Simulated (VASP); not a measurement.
## Lattice of TePb (Altaite) across functionals and dispersion corrections

How close do the usual functionals, with and without dispersion, come to the cell of TePb (Altaite)? The levels: PBE, LDA, r2SCAN and PBE + D3(BJ). LASPH is on for some levels and off for others; the table marks which. The start is a cell from a database of measured crystal structures.

Main program and level: VASP 6.6.1; PBE; plane waves and PAW (Te, Pb_d), in the first sound run; inputs show where later runs differ.

The experiments to compare with:

For PbTe, rocksalt (melt-grown single-crystal fragment, about 42 um across, 125 K), “Correlated local dipoles in PbTe” (2017, arxiv:1709.02863) gives, by single-crystal x-ray diffraction: lattice constant a (cubic lattice constant a at 125 K) 6.4397 ± 0.0001 Å.

## (1) The starting structure

Before any relaxation, the start is as follows. The structure is cubic, space group Fm-3m (No. 225). The conventional cell has a = 6.454 Å, b = 6.454 Å, c = 6.454 Å, α = 90.00°, β = 90.00°, γ = 90.00°. Nearest to Te lie 6 Pb at 3.23 Å. Nearest to Pb lie 6 Te at 3.23 Å. Farther neighbours and most contacts between anions are not listed.

As a file:

```
Te Pb
1.0
     0.00000    3.22705    3.22705
     3.22705    0.00000    3.22705
     3.22705    3.22705    0.00000
Te Pb
1 1
Direct
  0.50000 0.50000 0.50000
  0.00000 0.00000 0.00000
```

## (2) Relaxation with PBE

The start need not lie at this functional's minimum. ISIF = 3 frees volume, shape and positions, and EDIFFG sets the threshold on forces and stress at which the search stops. PBE, the usual starting point, adds the gradient of the density.

Input file INCAR:

```
SYSTEM = TePb
PREC = Accurate
ENCUT = 520
EDIFF = 1E-06
NELM = 100
ISMEAR = -1
SIGMA = 0.05
LREAL = .FALSE.
ALGO = Normal
GGA = PE
NBANDS = 16
LORBIT = 11
LWAVE = .FALSE.
LCHARG = .FALSE.
KPAR = 2
IBRION = 2
NSW = 60
ISIF = 3
EDIFFG = -0.01
```

Input file POSCAR:

```
TePb
1.0
    0.0000000000      3.2270500000      3.2270500000
    3.2270500000      0.0000000000      3.2270500000
    3.2270500000      3.2270500000      0.0000000000
Te Pb
1 1
Direct
    0.5000000000      0.5000000000      0.5000000000
    0.0000000000      0.0000000000      0.0000000000
```

Input file KPOINTS:

```
Automatic mesh
0
Gamma
7 7 7
0 0 0
```

PAW data sets: Te and Pb_d (PBE family, release 64).

On the command line:

```
$ mpirun -np 2 vasp_std
```

The program printed:

```text
[banner, memory and clock lines left out]
running    2 mpi-ranks, on    1 nodes
 distrk:  each k-point on    1 cores,    2 groups
 distr:  one band on    1 cores,    1 groups

 POSCAR found type information on POSCAR TePb
 POSCAR found :  2 types and       2 ions
 LDA part: xc-table for (Slater+PW92), standard interpolation
 POSCAR, INCAR and KPOINTS ok, starting setup
 FFT: planning ... GRIDC
 FFT: planning ... GRID_SOFT
 FFT: planning ... GRID
 WAVECAR not read
 entering main loop
       N       E                     dE             d eps       ncg     rms          rms(c)
DAV:   1     0.145845758311E+03    0.14585E+03   -0.92411E+03   640   0.121E+03
DAV:   2     0.205938022134E+01   -0.14379E+03   -0.14062E+03   688   0.307E+02
DAV:   3    -0.737822163164E+01   -0.94376E+01   -0.94090E+01   848   0.824E+01
DAV:   4    -0.760750599213E+01   -0.22928E+00   -0.22923E+00   816   0.153E+01
DAV:   5    -0.761828869617E+01   -0.10783E-01   -0.10783E-01   904   0.285E+00    0.337E+00
DAV:   6    -0.750065325468E+01    0.11764E+00   -0.27329E-01   928   0.379E+00    0.211E+00
DAV:   7    -0.749744818322E+01    0.32051E-02   -0.83279E-02   800   0.146E+00    0.919E-01
DAV:   8    -0.749918791413E+01   -0.17397E-02   -0.93895E-03   832   0.100E+00    0.132E-01
DAV:   9    -0.749915045548E+01    0.37459E-04   -0.10248E-03   968   0.340E-01    0.502E-02
DAV:  10    -0.749918621707E+01   -0.35762E-04   -0.12863E-04   768   0.846E-02    0.198E-02
DAV:  11    -0.749919331694E+01   -0.70999E-05   -0.22253E-05   888   0.348E-02    0.114E-02
DAV:  12    -0.749919339376E+01   -0.76816E-07   -0.98883E-07   592   0.103E-02
   1 F= -.74991934E+01 E0= -.74991921E+01  d E =-.749919E+01
 curvature:   0.00 expect dE= 0.000E+00 dE for cont linesearch  0.000E+00
 trial: gam= 0.00000 g(F)=  0.000E+00 g(S)=  0.639E-01 ort = 0.000E+00 (trialstep = 0.100E+01)
 search vector abs. value=  0.639E-01
 bond charge predicted
       N       E                     dE             d eps       ncg     rms          rms(c)
DAV:   1    -0.830551711931E+01   -0.80632E+00   -0.26213E+01   808   0.875E+01    0.467E+00
DAV:   2    -0.764860379568E+01    0.65691E+00   -0.13114E+00   800   0.184E+01    0.179E+00
DAV:   3    -0.752104991283E+01    0.12755E+00   -0.54072E-01   824   0.109E+01    0.395E-01
DAV:   4    -0.752131532269E+01   -0.26541E-03   -0.92151E-03   712   0.970E-01    0.287E-01
DAV:   5    -0.752117570498E+01    0.13962E-03   -0.20722E-03   776   0.400E-01    0.862E-02
DAV:   6    -0.752113530395E+01    0.40401E-04   -0.21622E-04   904   0.221E-01    0.239E-02
DAV:   7    -0.752114264996E+01   -0.73460E-05   -0.10375E-05   704   0.336E-02    0.339E-03
DAV:   8    -0.752114350478E+01   -0.85482E-06   -0.73105E-07   608   0.123E-02
   2 F= -.75211435E+01 E0= -.75211428E+01  d E =-.219501E-01
 trial-energy change:   -0.021950  1 .order   -0.023086   -0.063857    0.017684
 step:   0.7682(harm=  0.7831)  dis= 0.00000  next Energy=    -7.523207 (dE=-0.240E-01)
 bond charge predicted
       N       E                     dE             d eps       ncg     rms          rms(c)
DAV:   1    -0.756638104860E+01   -0.45238E-01   -0.13160E+00   808   0.178E+01    0.111E+00
DAV:   2    -0.752943891152E+01    0.36942E-01   -0.71215E-02   800   0.438E+00    0.410E-01
DAV:   3    -0.752304544942E+01    0.63935E-02   -0.26549E-02   832   0.242E+00    0.842E-02
DAV:   4    -0.752309431724E+01   -0.48868E-04   -0.43842E-04   672   0.194E-01    0.627E-02
DAV:   5    -0.752312571903E+01   -0.31402E-04   -0.11339E-04   752   0.909E-02    0.160E-02
DAV:   6    -0.752312482746E+01    0.89157E-06   -0.90955E-06   872   0.454E-02
   3 F= -.75231248E+01 E0= -.75231241E+01  d E =-.239314E-01
 curvature:  -0.39 expect dE=-0.192E-06 dE for cont linesearch -0.192E-06
 trial: gam=-0.00277 g(F)=  0.101E-64 g(S)=  0.492E-06 ort = 0.177E-03 (trialstep = 0.954E+00)
 search vector abs. value=  0.104E-09
 reached required accuracy - stopping structural energy minimisation
```

Wall time 12 s (2 MPI ranks of Intel Xeon 6975P-C (Granite Rapids), shared host); peak memory 0.42 GiB; 22 s of CPU time.

The logs omit lines about the potential files and the build; timing stands in the text.

From OUTCAR (step 2):

```text
ion  position               nearest neighbor table
   1  0.500  0.500  0.500-   2 3.23   2 3.23   2 3.23   2 3.23   2 3.23   2 3.23
   2  0.000  0.000  0.000-   1 3.23   1 3.23   1 3.23   1 3.23   1 3.23   1 3.23

  LATTYP: Found a face centered cubic cell.
 ALAT       =     6.4541000000

 Subroutine GETGRP returns: Found 48 space group operations
 (whereof 48 operations were pure point group operations)

The static configuration has the point symmetry O_h .

 Found     20 irreducible k-points:

   k-points           NKPTS =     20   k-points in BZ     NKDIM =     20   number of bands    NBANDS=     16

   dimension x,y,z NGX =    36 NGY =   36 NGZ =   36
   dimension x,y,z NGXF=    72 NGYF=   72 NGZF=   72

   ENCUT  =  520.0 eV  38.22 Ry    6.18 a.u.   8.49  8.49  8.49*2*pi/ulx,y,z

   NELECT =      20.0000    total number of electrons

 k-points in reciprocal lattice and weights: Automatic mesh
   0.00000000  0.00000000  0.00000000       0.003
   0.14285714  0.00000000  0.00000000       0.023
   0.28571429  0.00000000  0.00000000       0.023
   0.42857143  0.00000000  0.00000000       0.023
   0.14285714  0.14285714  0.00000000       0.017
   0.28571429  0.14285714  0.00000000       0.070
   0.42857143  0.14285714  0.00000000       0.070
  -0.42857143  0.14285714  0.00000000       0.070
  -0.28571429  0.14285714  0.00000000       0.070
[...]
-0.42857143  0.42857143  0.14285714       0.070
  -0.28571429  0.42857143  0.14285714       0.070

 average (electrostatic) potential at core
       1 -88.6610       2 -92.2017

 E-fermi :   5.4705

 k-point     1 :       0.0000    0.0000    0.0000
  band No.  band energies     occupation
    ...
      6      -6.6137      2.00000
      7      -0.6960      2.00000
      8       3.8503      2.00000
      9       3.8503      2.00000
     10       3.8503      2.00000
     11       9.0390      0.00000
     12       9.0390      0.00000
     13       9.0390      0.00000
     14      10.9226      0.00000
     15      10.9226      0.00000
    ...

 k-point     2 :       0.1429    0.0000    0.0000
  band No.  band energies     occupation
    ...
      6      -6.4511      2.00000
      7      -1.1688      2.00000
      8       3.8996      2.00000
      9       3.8996      2.00000
     10       4.0946      2.00000
     11       8.1365      0.00000
     12       8.3536      0.00000
     13       8.3536      0.00000
     14      10.7723      0.00000
     15      11.2859      0.00000
    ...

 k-point     3 :       0.2857    0.0000    0.0000
  band No.  band energies     occupation
    ...
      6      -5.9946      2.00000
      7      -2.1987      2.00000
      8       4.0502      2.00000
      9       4.0502      2.00000
     10       4.5324      2.00000
     11       6.8747      0.00000
     12       7.2600      0.00000
     13       7.2600      0.00000
     14      11.2847      0.00000
     15      12.2764      0.00000
    ...

  Total        0.0026087      0.0026087      0.0026087      0.0000000      0.0000000     -0.0000000
  in kB        0.0590475      0.0590475      0.0590475      0.0000000      0.0000000     -0.0000000
  external PRESSURE =       0.0590475 kB  Pullay stress =       0.0000000 kB

  energy-cutoff  :      520.00
  volume of cell :       70.78
      direct lattice vectors                 reciprocal lattice vectors
     0.000000000  3.283225421  3.283225421    -0.152289269  0.152289269  0.152289269
     3.283225421  0.000000000  3.283225421     0.152289269 -0.152289269  0.152289269
     3.283225421  3.283225421 -0.000000000     0.152289269  0.152289269 -0.152289269

 POSITION                                       TOTAL-FORCE (eV/Angst)
 -----------------------------------------------------------------------------------
      3.28323      3.28323      3.28323         0.000000      0.000000     -0.000000
      0.00000      0.00000      0.00000         0.000000      0.000000      0.000000
 -----------------------------------------------------------------------------------
    total drift:                               -0.000000      0.000000      0.000000

  FREE ENERGIE OF THE ION-ELECTRON SYSTEM (eV)
  ---------------------------------------------------
  free  energy   TOTEN  =        -7.5231248275 eV

  energy  without entropy=       -7.5231233080  energy(sigma->0) =       -7.52312407

 reached required accuracy - stopping structural energy minimisation

 total charge
# of ion       s       p       d       tot
------------------------------------------
    1        1.373   1.990   0.015   3.378
    2        1.462   0.552   9.830  11.844
--------------------------------------------------
tot          2.835   2.542   9.845  15.222

[... 3 further parts left out ...]
```

CONTCAR:

```
TePb
   1.00000000000000
     0.0000000000000000    3.2832254213827485    3.2832254213827485
     3.2832254213827485    0.0000000000000000    3.2832254213827485
     3.2832254213827485    3.2832254213827485   -0.0000000000000000
  Te              Pb
     1     1
Direct
     0.5000000000000000    0.5000000000000000    0.5000000000000000
     0.0000000000000000    0.0000000000000000    0.0000000000000000
```

The gap is read on the k-mesh alone, so it is an upper bound where the band edges lie off the mesh. The run keeps the 48 symmetry operations of its start, so it cannot find a distortion of lower symmetry.

The steps of the relaxation:

```csv
step,energy less that of the first step (eV),largest force (eV/Å),pressure (GPa),volume (Å³)
1,0.0000,0.0000,2.24,67.21
2,-0.0220,0.0000,-0.58,71.89
3,-0.0239,0.0000,0.01,70.78
```

| conventional cell, symmetrised | before | after | change |
| --- | --- | --- | --- |
| a (Å) | 6.454 | 6.566 | +1.7 % |
| b (Å) | 6.454 | 6.566 | +1.7 % |
| c (Å) | 6.454 | 6.566 | +1.7 % |
| volume (Å³/atom) | 33.61 | 35.39 | +5.3 % |

Final coordinates:

```cif
data_structure
_symmetry_space_group_name_H-M 'P 1'
_symmetry_Int_Tables_number 1
_cell_length_a 4.6432
_cell_length_b 4.6432
_cell_length_c 4.6432
_cell_angle_alpha 60.000
_cell_angle_beta 60.000
_cell_angle_gamma 60.000
_cell_volume 70.78
loop_
_atom_site_label
_atom_site_type_symbol
_atom_site_fract_x
_atom_site_fract_y
_atom_site_fract_z
_atom_site_occupancy
Te1 Te 0.50000 0.50000 0.50000 1
Pb2 Pb 0.00000 0.00000 0.00000 1
```

This step gave:

```yaml
electrons: 20
bands: 16
irreducible_k_points: 20
symmetry_operations: 48
free_energy_toten: -7.523 eV
fermi_energy: 5.471 eV
pressure: 0.005905 GPa
metallic: no
valence_top_at_k: 0.4286, 0, 0
conduction_bottom_at_k: 0.4286, 0, 0
least_direct_gap_at_k: 0.4286, 0, 0
scf_cycles_over_all_ionic_steps: 26
gap_on_the_k_mesh: 1.076 eV
least_direct_gap_on_the_k_mesh: 1.076 eV
```

It ends with forces that vanish by symmetry and a pressure of 0.01 GPa. The volume lies +5.3 % from that of the database's start. The conventional cell has a = 6.566 Å.

[end of part 1 of 2]

[Lines on the potential files, build, host, timing and source positions are cut from VASP's logs without a mark.]

[Logs are printed without paths, hosts, clocks, repeated set-up lines and the standing remarks that a program may print on its own settings, such as how far it seeks lower states.]

[Hosts, paths, dates, database ids (printed as entryN), source tags and the programs' standing remarks are cut or masked in the printed files.]

[A measured line is paired with the nearest computed mode of its activity, which favours agreement.]

[In band tables of VASP the shares of atoms and orbitals are scaled to a sum of 1 inside the atoms' spheres.]
